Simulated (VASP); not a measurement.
# CoB2W2 (Immm) in VASP: further runs, part 3 of 3

VASP 6.6.1. Earlier steps stand in the parts before.

### 7 Relaxation of shape and atoms at fixed volume, PBEsol (11.09 Å³/atom)

This run uses another cell than the first one, of 11.09 Å³/atom.

The input, INCAR:

```
PREC = Accurate
ENCUT = 600
EDIFF = 1E-6
ISMEAR = 0
SIGMA = 0.1
LREAL = False
LASPH = True
NELM = 60
ALGO = Fast
ISIF = 4
LWAVE = False
LCHARG = False
GGA = PS
IBRION = 2
NSW = 50
EDIFFG = -0.01
```

The input, KPOINTS:

```
regular mesh
0
Gamma
  14 14 14
```

The input, POSCAR:

```
CoB2W2
1.0
   -1.6303755461      2.3374122295      3.6387688729
    1.6303755461     -2.3374122295      3.6387688729
    1.6303755461      2.3374122295     -3.6387688729
Co B W
1 2 2
Direct
    0.0000000000      0.0000000000      0.0000000000
    0.7062770930      0.5000000000      0.2062770930
    0.2937229070      0.5000000000      0.7937229070
    0.3000519811      0.8000519811      0.5000000000
    0.6999480189      0.1999480189      0.5000000000
```

Potentials or basis: VASP PAW PBE potentials, release 64 (Co, B, W_sv).

Launch:

```bash
> cat potpaw_PBE.64/Co/POTCAR potpaw_PBE.64/B/POTCAR potpaw_PBE.64/W_sv/POTCAR > POTCAR
> mpirun -np 1 vasp_std > vasp.out
```

OUTCAR:

```text
PREC = Accurate
   ENCUT = 600
   EDIFF = 1E-6
   ISMEAR = 0
   LREAL = False
   LASPH = True
   NELM = 60
   ISIF = 4
   GGA = PS
   IBRION = 2
   NSW = 50
   EDIFFG = -0.01

 ion  position               nearest neighbor table
   1  0.000  0.000  0.000-   3 2.13   2 2.13   3 2.13   2 2.13   4 2.73   5 2.73   4 2.73   5 2.73
                             5 2.75   4 2.75   5 2.75   4 2.75
   2  0.706  0.500  0.206-   3 1.93   1 2.13   1 2.13   4 2.39   5 2.39   5 2.39   4 2.39   4 2.58
                             5 2.58
   3  0.294  0.500  0.794-   2 1.93   1 2.13   1 2.13   4 2.39   5 2.39   4 2.39   5 2.39   5 2.58
                             4 2.58
   4  0.300  0.800  0.500-   2 2.39   3 2.39   2 2.39   3 2.39   2 2.58   3 2.58   1 2.73   1 2.73
                             1 2.75   1 2.75   5 2.91   5 2.94   5 2.94   5 2.94   5 2.94
   5  0.700  0.200  0.500-   2 2.39   3 2.39   2 2.39   3 2.39   3 2.58   2 2.58   1 2.73   1 2.73
                             1 2.75   1 2.75   4 2.91   4 2.94   4 2.94   4 2.94   4 2.94

  LATTYP: Found a body centered orthorhombic cell.
 ALAT       =     3.2607510922
 B/A-ratio  =     1.4336649216
 C/A-ratio  =     2.2318593293

  Lattice vectors:

 A1 = (  -1.6303755461,   2.3374122295,   3.6387688729)
 A2 = (   1.6303755461,  -2.3374122295,   3.6387688729)
 A3 = (   1.6303755461,   2.3374122295,  -3.6387688729)
[... 191 lines left out ...]
  -------------------------------------------------------------------------------------
  Total       -9.5595584     -9.5186867     -9.5781483      0.0000000      0.0000000      0.0000000
  in kB     -276.1283433   -274.9477619   -276.6653134      0.0000000      0.0000000      0.0000000
  external PRESSURE =    -275.9138062 kB  Pullay stress =       0.0000000 kB
[... 104 lines left out ...]
--------------------------------------- Ionic step        4  -------------------------------------------

 number of electron      43.0000003 magnetization

 Free energy of the ion-electron system (eV)
  ---------------------------------------------------
  ext. energy  EPLUGINS =         0.00000000
  ---------------------------------------------------
  free energy    TOTEN  =       -51.59805867 eV

  energy without entropy =      -51.58507165  energy(sigma->0) =      -51.59156516

 E-fermi :  10.3716     XC(G=0): -13.4670

 val. band max:       10.3702272174   @ k =   0.2857   0.5000   0.0714
 cond. band min:      10.3730499305   @ k =   0.3571  -0.2857   0.2143
 fundamental gap:      0.0028227131
 Fermi energy:        10.3715577682

 k-point     1 :       0.0000    0.0000    0.0000
  band No.  band energies     occupation
      1     -64.0408      2.00000
      2     -63.9798      2.00000
      3     -28.4163      2.00000
      4     -28.3808      2.00000
      5     -28.1921      2.00000
      6     -28.1370      2.00000
[... 661 lines left out ...]
     24      12.7239      0.00000
     25      12.9032      0.00000

 [... further k-points ...]

------------------------ aborting loop because EDIFF is reached ----------------------------------------

  FORCE on cell =-STRESS in cart. coord.  units (eV):
  Direction    XX          YY          ZZ          XY          YZ          ZX
  --------------------------------------------------------------------------------------
  -------------------------------------------------------------------------------------
  Total       -9.5215019     -9.4945354     -9.5001138     -0.0000000      0.0000000      0.0000000
  in kB     -275.0290777   -274.2501484   -274.4112831     -0.0000000      0.0000000      0.0000000
  external PRESSURE =    -274.5635031 kB  Pullay stress =       0.0000000 kB
[... 20 lines left out ...]
  FREE ENERGIE OF THE ION-ELECTRON SYSTEM (eV)
  ---------------------------------------------------
  free  energy   TOTEN  =       -51.5980586707 eV

  energy  without entropy=      -51.5850716456  energy(sigma->0) =      -51.59156516

 reached required accuracy - stopping structural energy minimisation
```

Wall time 63 min (1 thread of Oxide Virtual Turin-like, shared host); peak memory 0.81 GiB.

Results:

| Item | Value |
| --- | --- |
| Free energy | -51.5981 eV |
| Energy gained by relaxing | 0.2 meV/atom |
| Ionic steps | 4 |
| Pressure after relaxing | -27.5 GPa |
| Largest force after relaxing | 0.008 eV/Å |
| Band gap on the k mesh | zero (an odd number of electrons rules out a gap without spin polarisation) |

Forces on the atoms (eV/Å):
```
Co   0.000  0.000  0.000
B    0.000 -0.008  0.000
B    0.000  0.008  0.000
W    0.000  0.000 -0.003
W    0.000  0.000  0.003
```

The path:
| step | energy change (eV) | largest force (eV/Å) | pressure (GPa) | volume (Å³) |
| --- | --- | --- | --- | --- |
| 1 | 0.0000 | 0.1268 | -27.59 | 55.47 |
| 2 | -0.0009 | 0.0150 | -27.43 | 55.47 |
| 3 | -0.0009 | 0.0151 | -27.47 | 55.47 |
| 4 | -0.0010 | 0.0085 | -27.46 | 55.47 |

Final structure:
```yaml
crystal:
  lattice:
    - [-1.62899, 2.33834, 3.64042]
    - [1.62899, -2.33834, 3.64042]
    - [1.62899, 2.33834, -3.64042]
  atoms:
    - { symbol: Co, position: [0.00000, 0.00000, 0.00000] }
    - { symbol: B, position: [0.70552, 0.50000, 0.20552] }
    - { symbol: B, position: [0.29448, 0.50000, 0.79448] }
    - { symbol: W, position: [0.30092, 0.80092, 0.50000] }
    - { symbol: W, position: [0.69908, 0.19908, 0.50000] }
```

Caveat: the PAW data sets were made with another functional, which shifts forces and pressure a little; spin-orbit coupling is left out, which moves the levels of the heavy elements; the run has no spin polarisation. Spin polarisation is off, so any magnetic state and its effect on volume and gap are missing.

### 8 The runs side by side

```csv
task,cell,cutoff (eV),gap on the mesh (eV),pressure (GPa),largest force (eV/Å)
single point,"a = 4.289 Å, angles 138.6, 119.3, 76.2°, 5 atoms, atomic positions A",520,none,61.3,0.02
single point,"a = 4.337 Å, angles 138.6, 119.3, 76.2°, 5 atoms, atomic positions A",520,none,42.3,0.02
single point,"a = 4.384 Å, angles 138.6, 119.3, 76.2°, 5 atoms, atomic positions A",520,none,26.1,0.01
single point,"a = 4.431 Å, angles 138.6, 119.3, 76.2°, 5 atoms, atomic positions A",520,none,12.3,0.01
single point,"a = 4.624 Å, angles 138.8, 119.2, 76.1°, 5 atoms, atomic positions B",520,none,-27.4,0.01
relaxation of shape and atoms at fixed volume,"relaxed from a = 4.622 Å, angles 138.7, 119.2, 76.1°, 5 atoms, atomic positions B",600,none,-27.5,0.01
```

Alike in all rows: level PBEsol; potentials or basis VASP PAW PBE potentials, release 64 (Co, B, W_sv); no spin polarisation; k mesh 14 × 14 × 14; smearing gaussian 0.1 eV.

Caveats: the PAW data sets were made with another functional, which shifts forces and pressure a little; spin-orbit coupling is left out, which moves the levels of the heavy elements; the run has no spin polarisation; the cell stands under pressure (at least some runs); the cell stands under tension (at least some runs).

Absolute energies hang on the potentials; compare differences alone.
